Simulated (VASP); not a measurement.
# Cu3Pd (Pm-3m) in VASP: further runs, part 2 of 2

VASP 6.6.1. The steps go on from the part before.

### Step 6. Single point, PBEsol

This run uses another cell than the first one, of 14.07 Å³/atom, 1.167 times its volume.

The input, INCAR:

```
SYSTEM = Cu3Pd
ALGO = Normal
EDIFF = 1E-7
ENCUT = 520
GGA = PS
ISIF = 2
ISMEAR = 1
LASPH = .True.
LCHARG = .True.
LELF = .True.
LREAL = .False.
LVHAR = .True.
LWAVE = .False.
NBANDS = 30
NELM = 60
PREC = Accurate
SIGMA = 0.1
```

The input, KPOINTS:

```
k-points
0
Gamma
  6 6 6
  0 0 0
```

The input, POSCAR:

```
Cu3Pd
1.0
    3.8320606472      0.0000000000      0.0000000000
    0.0000000000      3.8320606472      0.0000000000
    0.0000000000      0.0000000000      3.8320606472
Cu Pd
3 1
Direct
    0.0000000000      0.5000000000      0.5000000000
    0.5000000000      0.0000000000      0.5000000000
    0.5000000000      0.5000000000      0.0000000000
    0.0000000000      0.0000000000      0.0000000000
```

Potentials or basis: VASP PAW PBE potentials, release 64 (Cu, Pd).

Run with:

```
$ cat potpaw_PBE.64/Cu/POTCAR potpaw_PBE.64/Pd/POTCAR > POTCAR
$ mpirun -np 1 vasp_std > vasp.out
```

OUTCAR:

```text
SYSTEM = Cu3Pd
   EDIFF = 1E-7
   ENCUT = 520
   GGA = PS
   ISIF = 2
   ISMEAR = 1
   LASPH = .True.
   LREAL = .False.
   NELM = 60
   PREC = Accurate

 ion  position               nearest neighbor table
   1  0.000  0.500  0.500-   2 2.71   3 2.71   4 2.71   3 2.71   4 2.71   2 2.71   4 2.71   4 2.71
                             2 2.71   3 2.71   3 2.71   2 2.71
   2  0.500  0.000  0.500-   1 2.71   3 2.71   4 2.71   3 2.71   4 2.71   1 2.71   3 2.71   3 2.71
                             1 2.71   4 2.71   4 2.71   1 2.71
   3  0.500  0.500  0.000-   1 2.71   2 2.71   4 2.71   1 2.71   2 2.71   2 2.71   4 2.71   2 2.71
                             1 2.71   4 2.71   1 2.71   4 2.71
   4  0.000  0.000  0.000-   1 2.71   2 2.71   3 2.71   1 2.71   2 2.71   1 2.71   3 2.71   1 2.71
                             2 2.71   3 2.71   2 2.71   3 2.71

  LATTYP: Found a simple cubic cell.
 ALAT       =     3.8320606472

  Lattice vectors:

 A1 = (   3.8320606472,   0.0000000000,   0.0000000000)
 A2 = (   0.0000000000,   3.8320606472,   0.0000000000)
 A3 = (   0.0000000000,   0.0000000000,   3.8320606472)

Analysis of symmetry for initial positions (statically):
=====================================================================
 Subroutine PRICEL returns:
 Original cell was already a primitive cell.

 Routine SETGRP: Setting up the symmetry group for a
 simple cubic supercell.

 Subroutine GETGRP returns: Found 48 space group operations
 (whereof 48 operations were pure point group operations)
 out of a pool of 48 trial point group operations.

The static configuration has the point symmetry O_h .

Analysis of symmetry for dynamics (positions and initial velocities):
=====================================================================
 Subroutine PRICEL returns:
 Original cell was already a primitive cell.

 Routine SETGRP: Setting up the symmetry group for a
 simple cubic supercell.

 Subroutine GETGRP returns: Found 48 space group operations
 (whereof 48 operations were pure point group operations)
 out of a pool of 48 trial point group operations.

The dynamic configuration has the point symmetry O_h .

 Subroutine INISYM returns: Found 48 space group operations
 (whereof 48 operations are pure point group operations),
 and found     1 'primitive' translations

----------------------------------------------------------------------------------------

                                     Primitive cell

  volume of cell :      56.2726

  direct lattice vectors                    reciprocal lattice vectors
     3.832060647  0.000000000  0.000000000     0.260956204  0.000000000  0.000000000
     0.000000000  3.832060647  0.000000000     0.000000000  0.260956204  0.000000000
     0.000000000  0.000000000  3.832060647     0.000000000  0.000000000  0.260956204

  length of vectors
     3.832060647  3.832060647  3.832060647     0.260956204  0.260956204  0.260956204

  position of ions in fractional coordinates (direct lattice)
     0.000000000  0.500000000  0.500000000
     0.500000000  0.000000000  0.500000000
     0.500000000  0.500000000  0.000000000
     0.000000000  0.000000000  0.000000000

  ion indices of the primitive-cell ions
[... 28 lines left out ...]
 ===========================================

 Found     20 irreducible k-points:

 Following reciprocal coordinates:
            Coordinates               Weight
  0.000000  0.000000  0.000000      1.000000
  0.166667  0.000000  0.000000      6.000000
  0.333333  0.000000  0.000000      6.000000
  0.500000  0.000000  0.000000      3.000000
  0.166667  0.166667  0.000000     12.000000
  0.333333  0.166667  0.000000     24.000000
[... 12 lines left out ...]
  0.500000  0.500000  0.333333      6.000000
  0.500000  0.500000  0.500000      1.000000
   k-points           NKPTS =     20   k-points in BZ     NKDIM =     20   number of bands    NBANDS=     30
   number of dos      NEDOS =    301   number of ions     NIONS =      4
   total plane-waves  NPLWV =  27000
   dimension x,y,z NGX =    30 NGY =   30 NGZ =   30
   dimension x,y,z NGXF=    60 NGYF=   60 NGZF=   60
   ions per type =               3   1
   NGX,Y,Z   is equivalent  to a cutoff of  13.01, 13.01, 13.01 a.u.
   NGXF,Y,Z  is equivalent  to a cutoff of  26.03, 26.03, 26.03 a.u.
 SYSTEM =  Cu3Pd
   PREC   = accura    normal or accurate (medium, high low for compatibility)
   ISTART =      0    job   : 0-new  1-cont  2-samecut
   ICHARG =      2    charge: 1-file 2-atom 10-const
   ISPIN  =      1    spin polarized calculation?
   LNONCOLLINEAR =      F non collinear calculations
   LSORBIT =      F    spin-orbit coupling
   LASPH  =      T    aspherical Exc in radial PAW
   ENCUT  =  520.0 eV  38.22 Ry    6.18 a.u.   7.13  7.13  7.13*2*pi/ulx,y,z
   NELM   =     60;   NELMIN=  2; NELMDL= -5     # of ELM steps
   EDIFF  = 0.1E-06   stopping-criterion for ELM
   LREAL  =      F    real-space projection
   EDIFFG = 0.1E-05   stopping-criterion for IOM
   NSW    =      0    number of steps for IOM
   IBRION =     -1    ionic relax: 0-MD 1-quasi-New 2-CG
   NFREE  =      0    steps in history (QN), initial steepest desc. (CG)
   ISIF   =      2    stress and relaxation
   ISYM   =      2    0-nonsym 1-usesym 2-fastsym
   POTIM  = 0.5000    time-step for ionic-motion
   TEBEG  =    0.0;   TEEND  =   0.0 temperature during run
   PSTRESS=    0.0 pullay stress
   NELECT =      43.0000    total number of electrons
   NUPDOWN=      -1.0000    fix difference up-down
   EMIN   =  10.00;   EMAX   =-10.00  energy-range for DOS
   EFERMI =   0.00;   METHOD = LEGACY
   ISMEAR =     1;   SIGMA  =   0.10  broadening in eV -4-tet -1-fermi 0-gaus
   EFERMI_NEDOS =   21; number of points for ismear=-14 and -15
   IALGO  =     38    algorithm
   IMIX   =      4    mixing-type and parameters
     AMIX     =   0.40;   BMIX     =  1.00
     AMIX_MAG =   1.60;   BMIX_MAG =  1.00
  volume/ion in A,a.u.               =      14.07        94.94
  Fermi-wavevector in a.u.,A,eV,Ry     =   1.496690  2.828335 30.478164  2.240082
  Thomas-Fermi vector in A             =   2.608674
   LORBIT       =      0    0 simple, 1 ext, 2 COOP (PROOUT), +10 PAW based schemes
   GGA     = PS    functional components
   LHFCALC =     F    Hartree Fock is set to
   AEXX    =    0.0000 exact exchange contribution
   IVDW    =     0    specifies the selected vdW correction
   LEPSILON=     F    determine dielectric tensor
   LRPA    =     F    only Hartree local field effects (RPA)
 non-spin polarized calculation
 Methfessel and Paxton  Order N= 1 SIGMA  =   0.10
  energy-cutoff  :      520.00
  volume of cell :       56.27
 maximum number of plane-waves:      1568
 NGX is ok and might be reduce to    30
   NGX = 15   NGY = 15   NGZ = 15

 number of electron      42.9999909 magnetization

 Free energy of the ion-electron system (eV)
  ---------------------------------------------------
  ext. energy  EPLUGINS =         0.00000000
  ---------------------------------------------------
  free energy    TOTEN  =       -18.83585847 eV

  energy without entropy =      -18.83129488  energy(sigma->0) =      -18.83433727

 E-fermi :   6.4714     XC(G=0): -12.3631

 val. band max:        6.4599839093   @ k =   0.5000   0.5000   0.1667
 cond. band min:       6.5101763427   @ k =   0.5000   0.5000   0.3333
 fundamental gap:      0.0501924334
 Fermi energy:         6.4713926095

 k-point     1 :       0.0000    0.0000    0.0000
  band No.  band energies     occupation
      1      -1.3586      2.00000
      2       2.0699      2.00000
      3       2.0699      2.00000
      4       2.6930      2.00000
      5       2.6930      2.00000
      6       2.6930      2.00000
[... 649 lines left out ...]
     29      25.3037      0.00000
     30      25.3340      0.00000

------------------------ aborting loop because EDIFF is reached ----------------------------------------

  FORCE on cell =-STRESS in cart. coord.  units (eV):
  Direction    XX          YY          ZZ          XY          YZ          ZX
  --------------------------------------------------------------------------------------
  -------------------------------------------------------------------------------------
  Total       -5.9803826     -5.9803826     -5.9803826      0.0000000      0.0000000     -0.0000000
  in kB     -170.2716837   -170.2716837   -170.2716837      0.0000000      0.0000000     -0.0000000
  external PRESSURE =    -170.2716837 kB  Pullay stress =       0.0000000 kB

 VOLUME and BASIS-vectors are now :
 -----------------------------------------------------------------------------
  energy-cutoff  :      520.00
  volume of cell :       56.27
      direct lattice vectors                 reciprocal lattice vectors
     3.832060647  0.000000000  0.000000000     0.260956204  0.000000000  0.000000000
     0.000000000  3.832060647  0.000000000     0.000000000  0.260956204  0.000000000
     0.000000000  0.000000000  3.832060647     0.000000000  0.000000000  0.260956204

 POSITION                                       TOTAL-FORCE (eV/Angst)
 -----------------------------------------------------------------------------------
      0.00000      1.91603      1.91603         0.000000      0.000000      0.000000
      1.91603      0.00000      1.91603         0.000000      0.000000      0.000000
      1.91603      1.91603      0.00000         0.000000      0.000000      0.000000
      0.00000      0.00000      0.00000         0.000000      0.000000      0.000000
 -----------------------------------------------------------------------------------
    total drift:                                0.000000      0.000000     -0.000000

  FREE ENERGIE OF THE ION-ELECTRON SYSTEM (eV)
  ---------------------------------------------------
  free  energy   TOTEN  =       -18.8358584725 eV

  energy  without entropy=      -18.8312948767  energy(sigma->0) =      -18.83433727
```

stdout:

```text
POSCAR found type information on POSCAR CuPd
 POSCAR found :  2 types and       4 ions
 scaLAPACK will be used
 -----------------------------------------------------------------------------
|                                                                             |
|                                                                             |
|     You enforced a specific xc type in the INCAR file but a different       |
|     I HOPE YOU KNOW WHAT YOU ARE DOING!                                     |
|                                                                             |
 -----------------------------------------------------------------------------

 LDA part: xc-table for (Slater+PW92), standard interpolation
 POSCAR, INCAR and KPOINTS ok, starting setup
 FFT: planning ... GRIDC
 FFT: planning ... GRID_SOFT
 FFT: planning ... GRID
 WAVECAR not read
 entering main loop
```

Wall time 31 s (1 thread of Intel Xeon Platinum 8488C (Sapphire Rapids), shared host); peak memory 0.18 GiB.

Results:

```
Free energy : -18.8359 eV
Pressure    : -17.0 GPa
```

Levels at points of the mesh, in eV from the Fermi level:
| k point | band 19 | band 20 | band 21 | band 22 | band 23 | band 24 |
| --- | --- | --- | --- | --- | --- | --- |
| (0.00, 0.00, 0.00) | -0.45 | -0.45 | -0.45 | 2.12 | 2.12 | 2.12 |
| (0.50, 0.00, 0.00) | -1.34 | -1.11 | -1.09 | -0.46 | 6.50 | 6.50 |
| (0.50, 0.50, 0.00) | -1.43 | -1.43 | -0.03 | -0.03 | 0.92 | 1.04 |
| (0.50, 0.50, 0.50) | -0.72 | -0.72 | -0.47 | 0.08 | 0.08 | 0.08 |

Caveat: the PAW data sets were made with another functional, which shifts forces and pressure a little.

### Step 7. Summary

| cell | gap on the mesh (eV) | pressure (GPa) |
| --- | --- | --- |
| a = 3.640 Å, 4 atoms | none | 2.3 |
| a = 3.690 Å, 4 atoms | none | -4.7 |
| a = 3.739 Å, 4 atoms | none | -10.0 |
| a = 3.786 Å, 4 atoms | none | -14.0 |
| a = 3.832 Å, 4 atoms | none | -17.0 |

Alike in all rows: task single point; level PBEsol; potentials or basis VASP PAW PBE potentials, release 64 (Cu, Pd); no spin polarisation; k mesh 6 × 6 × 6; cutoff (eV) 520; smearing methfessel-paxton 0.1 eV.

Caveats: the PAW data sets were made with another functional, which shifts forces and pressure a little.

Absolute energies hang on the potentials; compare differences alone.
